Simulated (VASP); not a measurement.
# ScFeGe with r2SCAN + rVV10: from relaxation to properties, part 3 of 8

Aim: relax ScFeGe with r2SCAN + rVV10, compute its properties on that cell and hold them against experiment. The start is a computed cell from the Materials Project.

VASP 6.6.1; r2SCAN with rVV10, spin-polarised from a ferromagnetic start; plane waves and PAW (Sc_sv, Fe, Ge_d).

Still holding for the runs below: The magnetic state follows from one typed start and may not be the lowest. Experiment finds antiferromagnetic order in this phase (below 36 K, arxiv:2009.14387), so this ferromagnetic run describes another state. The k-mesh is coarse for a metal.

So far, moment of the cell, from the last line of the log (μB): step 2 (relaxing cell and atoms (r2SCAN + rVV10)) 8.01. The relaxed cell has a = 6.572, c = 3.914 Å (conventional setting).

## 3. Second relaxation

A relaxation keeps the plane waves of the cell it began with, so it is repeated from the new cell, on a basis made for it.

File INCAR:

```
SYSTEM = ScFeGe
PREC = Accurate
ENCUT = 410
EDIFF = 1E-06
NELM = 100
ISMEAR = 1
SIGMA = 0.2
LREAL = .FALSE.
ALGO = Normal
METAGGA = R2SCAN
LUSE_VDW = .TRUE.
IVDW_NL = 2
BPARAM = 11.95
CPARAM = 0.0093
LASPH = .TRUE.
NBANDS = 71
ISPIN = 2
MAGMOM = 0 0 0 3 3 3 0 0 0
LMAXMIX = 4
LORBIT = 11
LWAVE = .FALSE.
LCHARG = .FALSE.
KPAR = 8
IBRION = 2
NSW = 60
ISIF = 3
EDIFFG = -0.01
```

File POSCAR:

```
ScFeGe
1.0
    6.5717210069      0.0000000000      0.0000000000
   -3.2858605035      5.6912773386      0.0000000000
    0.0000000000      0.0000000000      3.9140830143
Sc Fe Ge
3 3 3
Direct
    0.5837260714      0.0000000000      0.5000000000
    0.4162739286      0.4162739286      0.5000000000
    0.0000000000      0.5837260714      0.5000000000
    0.2309640018      0.0000000000      0.0000000000
    0.7690359982      0.7690359982      0.0000000000
    0.0000000000      0.2309640018      0.0000000000
    0.0000000000      0.0000000000      0.5000000000
    0.3333333300      0.6666666700      0.0000000000
    0.6666666700      0.3333333300      0.0000000000
```

File KPOINTS:

```
Automatic mesh
0
Gamma
4 4 6
0 0 0
```

Potentials, in the order of the species: Sc_sv, Fe and Ge_d (PBE family, release 64).

Run with:

```
$ mpirun -np 8 vasp_std
```

The log of the run:

```text
[banner, memory and clock lines left out]
running    8 mpi-ranks, on    1 nodes
 distrk:  each k-point on    1 cores,    8 groups
 distr:  one band on    1 cores,    1 groups

 POSCAR found type information on POSCAR ScFeGe
 POSCAR found :  3 types and       9 ions
 [... a notice as in an earlier step ...]

 [... a notice as in an earlier step ...]

 [... a notice as in an earlier step ...]

 LDA part: xc-table for (None), standard interpolation
 POSCAR, INCAR and KPOINTS ok, starting setup
 FFT: planning ... GRIDC
 FFT: planning ... GRID_SOFT
 FFT: planning ... GRID
 WAVECAR not read
 entering main loop
       N       E                     dE             d eps       ncg     rms          rms(c)
Total rVV10 correction in eV:      2.5680508   105.8259121
Total rVV10 correction in eV:      2.5680508   105.8259121
Total rVV10 correction in eV:      2.5680508   105.8259121
Total rVV10 correction in eV:      2.5680508   105.8259121
Total rVV10 correction in eV:      2.5680508   105.8259121
Total rVV10 correction in eV:      2.5680508   105.8259121
Total rVV10 correction in eV:      2.5680508   105.8259121
Total rVV10 correction in eV:      2.5680508   105.8259121
DAV:   1     0.140505604063E+04    0.14051E+04   -0.35409E+04  5294   0.272E+03
DAV:   2     0.134763426611E+03   -0.12703E+04   -0.12024E+04  4624   0.896E+02
DAV:   3    -0.114764335140E+03   -0.24953E+03   -0.23588E+03  5040   0.298E+02
DAV:   4    -0.143494012262E+03   -0.28730E+02   -0.28066E+02  6640   0.102E+02
DAV:   5    -0.144703736261E+03   -0.12097E+01   -0.12049E+01  6816   0.248E+01    0.318E+01
Total rVV10 correction in eV:      2.4233169   105.8259120
Total rVV10 correction in eV:      2.4233169   105.8259120
Total rVV10 correction in eV:      2.4233169   105.8259120
Total rVV10 correction in eV:      2.4233169   105.8259120
Total rVV10 correction in eV:      2.4233169   105.8259120
Total rVV10 correction in eV:      2.4233169   105.8259120
Total rVV10 correction in eV:      2.4233169   105.8259120
Total rVV10 correction in eV:      2.4233169   105.8259120
DAV:   6    -0.153712724158E+03   -0.90090E+01   -0.15224E+02  5924   0.114E+02    0.742E+01
Total rVV10 correction in eV:      2.4669968   105.8259131
Total rVV10 correction in eV:      2.4669968   105.8259131
Total rVV10 correction in eV:      2.4669968   105.8259131
Total rVV10 correction in eV:      2.4669968   105.8259131
Total rVV10 correction in eV:      2.4669968   105.8259131
Total rVV10 correction in eV:      2.4669968   105.8259131
Total rVV10 correction in eV:      2.4669968   105.8259131
Total rVV10 correction in eV:      2.4669968   105.8259131
DAV:   7    -0.119198996858E+03    0.34514E+02   -0.69216E+01  5222   0.749E+01    0.786E+00
Total rVV10 correction in eV:      2.4525393   105.8259123
Total rVV10 correction in eV:      2.4525393   105.8259123
Total rVV10 correction in eV:      2.4525393   105.8259123
Total rVV10 correction in eV:      2.4525393   105.8259123
Total rVV10 correction in eV:      2.4525393   105.8259123
Total rVV10 correction in eV:      2.4525393   105.8259123
Total rVV10 correction in eV:      2.4525393   105.8259123
Total rVV10 correction in eV:      2.4525393   105.8259123
DAV:   8    -0.121495443730E+03   -0.22964E+01   -0.78141E+00  6504   0.138E+01    0.687E+00
Total rVV10 correction in eV:      2.4448758   105.8259123
Total rVV10 correction in eV:      2.4448758   105.8259123
Total rVV10 correction in eV:      2.4448758   105.8259123
Total rVV10 correction in eV:      2.4448758   105.8259123
Total rVV10 correction in eV:      2.4448758   105.8259123
Total rVV10 correction in eV:      2.4448758   105.8259123
Total rVV10 correction in eV:      2.4448758   105.8259123
Total rVV10 correction in eV:      2.4448758   105.8259123
DAV:   9    -0.121439230444E+03    0.56213E-01   -0.95062E-01  6132   0.795E+00    0.401E+00
Total rVV10 correction in eV:      2.4376126   105.8259123
Total rVV10 correction in eV:      2.4376126   105.8259123
Total rVV10 correction in eV:      2.4376126   105.8259123
Total rVV10 correction in eV:      2.4376126   105.8259123
Total rVV10 correction in eV:      2.4376126   105.8259123
Total rVV10 correction in eV:      2.4376126   105.8259123
Total rVV10 correction in eV:      2.4376126   105.8259123
Total rVV10 correction in eV:      2.4376126   105.8259123
DAV:  10    -0.121513536332E+03   -0.74306E-01   -0.56053E-01  6712   0.430E+00    0.198E+00
Total rVV10 correction in eV:      2.4357127   105.8259123
Total rVV10 correction in eV:      2.4357127   105.8259123
Total rVV10 correction in eV:      2.4357127   105.8259123
Total rVV10 correction in eV:      2.4357127   105.8259123
Total rVV10 correction in eV:      2.4357127   105.8259123
Total rVV10 correction in eV:      2.4357127   105.8259123
Total rVV10 correction in eV:      2.4357127   105.8259123
Total rVV10 correction in eV:      2.4357127   105.8259123
DAV:  11    -0.121531141938E+03   -0.17606E-01   -0.14186E-01  6956   0.172E+00    0.108E+00
Total rVV10 correction in eV:      2.4357185   105.8259123
Total rVV10 correction in eV:      2.4357185   105.8259123
Total rVV10 correction in eV:      2.4357185   105.8259123
Total rVV10 correction in eV:      2.4357185   105.8259123
Total rVV10 correction in eV:      2.4357185   105.8259123
Total rVV10 correction in eV:      2.4357185   105.8259123
Total rVV10 correction in eV:      2.4357185   105.8259123
Total rVV10 correction in eV:      2.4357185   105.8259123
DAV:  12    -0.121532805145E+03   -0.16632E-02   -0.29661E-02  6472   0.106E+00    0.523E-01
Total rVV10 correction in eV:      2.4359460   105.8259123
Total rVV10 correction in eV:      2.4359460   105.8259123
Total rVV10 correction in eV:      2.4359460   105.8259123
Total rVV10 correction in eV:      2.4359460   105.8259123
Total rVV10 correction in eV:      2.4359460   105.8259123
Total rVV10 correction in eV:      2.4359460   105.8259123
Total rVV10 correction in eV:      2.4359460   105.8259123
Total rVV10 correction in eV:      2.4359460   105.8259123
DAV:  13    -0.121533515668E+03   -0.71052E-03   -0.49324E-03  5169   0.490E-01    0.242E-01
Total rVV10 correction in eV:      2.4359650   105.8259123
Total rVV10 correction in eV:      2.4359650   105.8259123
Total rVV10 correction in eV:      2.4359650   105.8259123
Total rVV10 correction in eV:      2.4359650   105.8259123
Total rVV10 correction in eV:      2.4359650   105.8259123
Total rVV10 correction in eV:      2.4359650   105.8259123
Total rVV10 correction in eV:      2.4359650   105.8259123
Total rVV10 correction in eV:      2.4359650   105.8259123
DAV:  14    -0.121534530570E+03   -0.10149E-02   -0.25243E-03  7576   0.251E-01    0.176E-01
Total rVV10 correction in eV:      2.4360767   105.8259123
[...]
Total rVV10 correction in eV:      2.4362102   105.8259123
Total rVV10 correction in eV:      2.4362102   105.8259123
Total rVV10 correction in eV:      2.4362102   105.8259123
Total rVV10 correction in eV:      2.4362102   105.8259123
Total rVV10 correction in eV:      2.4362102   105.8259123
Total rVV10 correction in eV:      2.4362102   105.8259123
Total rVV10 correction in eV:      2.4362102   105.8259123
Total rVV10 correction in eV:      2.4362102   105.8259123
DAV:  19    -0.121534829777E+03   -0.71288E-05   -0.10690E-05  4640   0.147E-02    0.434E-03
Total rVV10 correction in eV:      2.4362064   105.8259123
Total rVV10 correction in eV:      2.4362064   105.8259123
Total rVV10 correction in eV:      2.4362064   105.8259123
Total rVV10 correction in eV:      2.4362064   105.8259123
Total rVV10 correction in eV:      2.4362064   105.8259123
Total rVV10 correction in eV:      2.4362064   105.8259123
Total rVV10 correction in eV:      2.4362064   105.8259123
Total rVV10 correction in eV:      2.4362064   105.8259123
DAV:  20    -0.121534832672E+03   -0.28951E-05   -0.25552E-06  3856   0.876E-03    0.304E-03
Total rVV10 correction in eV:      2.4362057   105.8259123
Total rVV10 correction in eV:      2.4362057   105.8259123
Total rVV10 correction in eV:      2.4362057   105.8259123
Total rVV10 correction in eV:      2.4362057   105.8259123
Total rVV10 correction in eV:      2.4362057   105.8259123
Total rVV10 correction in eV:      2.4362057   105.8259123
Total rVV10 correction in eV:      2.4362057   105.8259123
Total rVV10 correction in eV:      2.4362057   105.8259123
DAV:  21    -0.121534833552E+03   -0.88044E-06   -0.38710E-07  2734   0.457E-03
Total rVV10 correction in eV:      2.4362055   105.8259123
Total rVV10 correction in eV:      2.4362055   105.8259123
Total rVV10 correction in eV:      2.4362055   105.8259123
Total rVV10 correction in eV:      2.4362055   105.8259123
Total rVV10 correction in eV:      2.4362055   105.8259123
Total rVV10 correction in eV:      2.4362055   105.8259123
Total rVV10 correction in eV:      2.4362055   105.8259123
Total rVV10 correction in eV:      2.4362055   105.8259123
Total rVV10 correction in eV:      2.4362059   105.8259123
Total rVV10 correction in eV:      2.4362059   105.8259123
Total rVV10 correction in eV:      2.4362059   105.8259123
Total rVV10 correction in eV:      2.4362059   105.8259123
Total rVV10 correction in eV:      2.4362059   105.8259123
Total rVV10 correction in eV:      2.4362059   105.8259123
Total rVV10 correction in eV:      2.4362059   105.8259123
Total rVV10 correction in eV:      2.4362059   105.8259123
   1 F= -.12153483E+03 E0= -.12153751E+03  d E =-.121535E+03  mag=     8.0120
 curvature:   0.00 expect dE= 0.000E+00 dE for cont linesearch  0.000E+00
 trial: gam= 0.00000 g(F)=  0.219E-04 g(S)=  0.161E-04 ort = 0.000E+00 (trialstep = 0.100E+01)
 search vector abs. value=  0.380E-04
 bond charge predicted
       N       E                     dE             d eps       ncg     rms          rms(c)
Total rVV10 correction in eV:      2.4361958   105.8259123
Total rVV10 correction in eV:      2.4361958   105.8259123
Total rVV10 correction in eV:      2.4361958   105.8259123
Total rVV10 correction in eV:      2.4361958   105.8259123
Total rVV10 correction in eV:      2.4361958   105.8259123
Total rVV10 correction in eV:      2.4361958   105.8259123
Total rVV10 correction in eV:      2.4361958   105.8259123
Total rVV10 correction in eV:      2.4361958   105.8259123
DAV:   1    -0.121534915775E+03   -0.83103E-04   -0.70327E-03  6231   0.776E-01    0.110E-01
Total rVV10 correction in eV:      2.4365819   105.8259123
Total rVV10 correction in eV:      2.4365819   105.8259123
Total rVV10 correction in eV:      2.4365819   105.8259123
Total rVV10 correction in eV:      2.4365819   105.8259123
Total rVV10 correction in eV:      2.4365819   105.8259123
Total rVV10 correction in eV:      2.4365819   105.8259123
Total rVV10 correction in eV:      2.4365819   105.8259123
Total rVV10 correction in eV:      2.4365819   105.8259123
DAV:   2    -0.121534967221E+03   -0.51446E-04   -0.12963E-03  5611   0.331E-01    0.150E-01
Total rVV10 correction in eV:      2.4365106   105.8259123
Total rVV10 correction in eV:      2.4365106   105.8259123
Total rVV10 correction in eV:      2.4365106   105.8259123
Total rVV10 correction in eV:      2.4365106   105.8259123
Total rVV10 correction in eV:      2.4365106   105.8259123
Total rVV10 correction in eV:      2.4365106   105.8259123
Total rVV10 correction in eV:      2.4365106   105.8259123
Total rVV10 correction in eV:      2.4365106   105.8259123
DAV:   3    -0.121534866820E+03    0.10040E-03   -0.36141E-04  6286   0.194E-01    0.437E-02
Total rVV10 correction in eV:      2.4365971   105.8259123
Total rVV10 correction in eV:      2.4365971   105.8259123
Total rVV10 correction in eV:      2.4365971   105.8259123
Total rVV10 correction in eV:      2.4365971   105.8259123
Total rVV10 correction in eV:      2.4365971   105.8259123
Total rVV10 correction in eV:      2.4365971   105.8259123
Total rVV10 correction in eV:      2.4365971   105.8259123
Total rVV10 correction in eV:      2.4365971   105.8259123
DAV:   4    -0.121534851762E+03    0.15058E-04   -0.70831E-05  6545   0.682E-02    0.209E-02
Total rVV10 correction in eV:      2.4366007   105.8259123
Total rVV10 correction in eV:      2.4366007   105.8259123
Total rVV10 correction in eV:      2.4366007   105.8259123
Total rVV10 correction in eV:      2.4366007   105.8259123
Total rVV10 correction in eV:      2.4366007   105.8259123
Total rVV10 correction in eV:      2.4366007   105.8259123
Total rVV10 correction in eV:      2.4366007   105.8259123
Total rVV10 correction in eV:      2.4366007   105.8259123
DAV:   5    -0.121534848542E+03    0.32201E-05   -0.13448E-05  5632   0.297E-02    0.112E-02
Total rVV10 correction in eV:      2.4365983   105.8259123
Total rVV10 correction in eV:      2.4365983   105.8259123
Total rVV10 correction in eV:      2.4365983   105.8259123
Total rVV10 correction in eV:      2.4365983   105.8259123
Total rVV10 correction in eV:      2.4365983   105.8259123
Total rVV10 correction in eV:      2.4365983   105.8259123
Total rVV10 correction in eV:      2.4365983   105.8259123
Total rVV10 correction in eV:      2.4365983   105.8259123
DAV:   6    -0.121534847331E+03    0.12114E-05   -0.35290E-06  4479   0.180E-02    0.528E-03
Total rVV10 correction in eV:      2.4365896   105.8259123
Total rVV10 correction in eV:      2.4365896   105.8259123
Total rVV10 correction in eV:      2.4365896   105.8259123
Total rVV10 correction in eV:      2.4365896   105.8259123
Total rVV10 correction in eV:      2.4365896   105.8259123
Total rVV10 correction in eV:      2.4365896   105.8259123
Total rVV10 correction in eV:      2.4365896   105.8259123
Total rVV10 correction in eV:      2.4365896   105.8259123
DAV:   7    -0.121534847171E+03    0.15954E-06   -0.10565E-06  2832   0.103E-02
Total rVV10 correction in eV:      2.4365930   105.8259123
Total rVV10 correction in eV:      2.4365930   105.8259123
Total rVV10 correction in eV:      2.4365930   105.8259123
Total rVV10 correction in eV:      2.4365930   105.8259123
Total rVV10 correction in eV:      2.4365930   105.8259123
Total rVV10 correction in eV:      2.4365930   105.8259123
Total rVV10 correction in eV:      2.4365930   105.8259123
Total rVV10 correction in eV:      2.4365930   105.8259123
Total rVV10 correction in eV:      2.4365885   105.8259123
Total rVV10 correction in eV:      2.4365885   105.8259123
Total rVV10 correction in eV:      2.4365885   105.8259123
Total rVV10 correction in eV:      2.4365885   105.8259123
Total rVV10 correction in eV:      2.4365885   105.8259123
Total rVV10 correction in eV:      2.4365885   105.8259123
Total rVV10 correction in eV:      2.4365885   105.8259123
Total rVV10 correction in eV:      2.4365885   105.8259123
   2 F= -.12153485E+03 E0= -.12153750E+03  d E =-.136192E-04  mag=     8.0138
 trial-energy change:   -0.000014  1 .order   -0.000019   -0.000038   -0.000001
 step:   1.0211(harm=  1.0211)  dis= 0.00050  next Energy=  -121.534853 (dE=-0.194E-04)
 reached required accuracy - stopping structural energy minimisation
```

Elapsed: 9 min, on 8 MPI ranks of AMD EPYC 7R43, shared host; peak memory 5.2 GiB.

(Part 3 of 8 ends here.)

[Lines on the potential files, build, host, timing and source positions are cut from VASP's logs without a mark.]

[Logs are printed without paths, hosts, clocks, repeated set-up lines and the standing remarks that a program may print on its own settings, such as how far it seeks lower states.]

[Hosts, paths, dates, database ids (printed as entryN), source tags and the programs' standing remarks are cut or masked in the printed files.]

[A measured line is paired with the nearest computed mode of its activity, which favours agreement.]

[In band tables of VASP the shares of atoms and orbitals are scaled to a sum of 1 inside the atoms' spheres.]
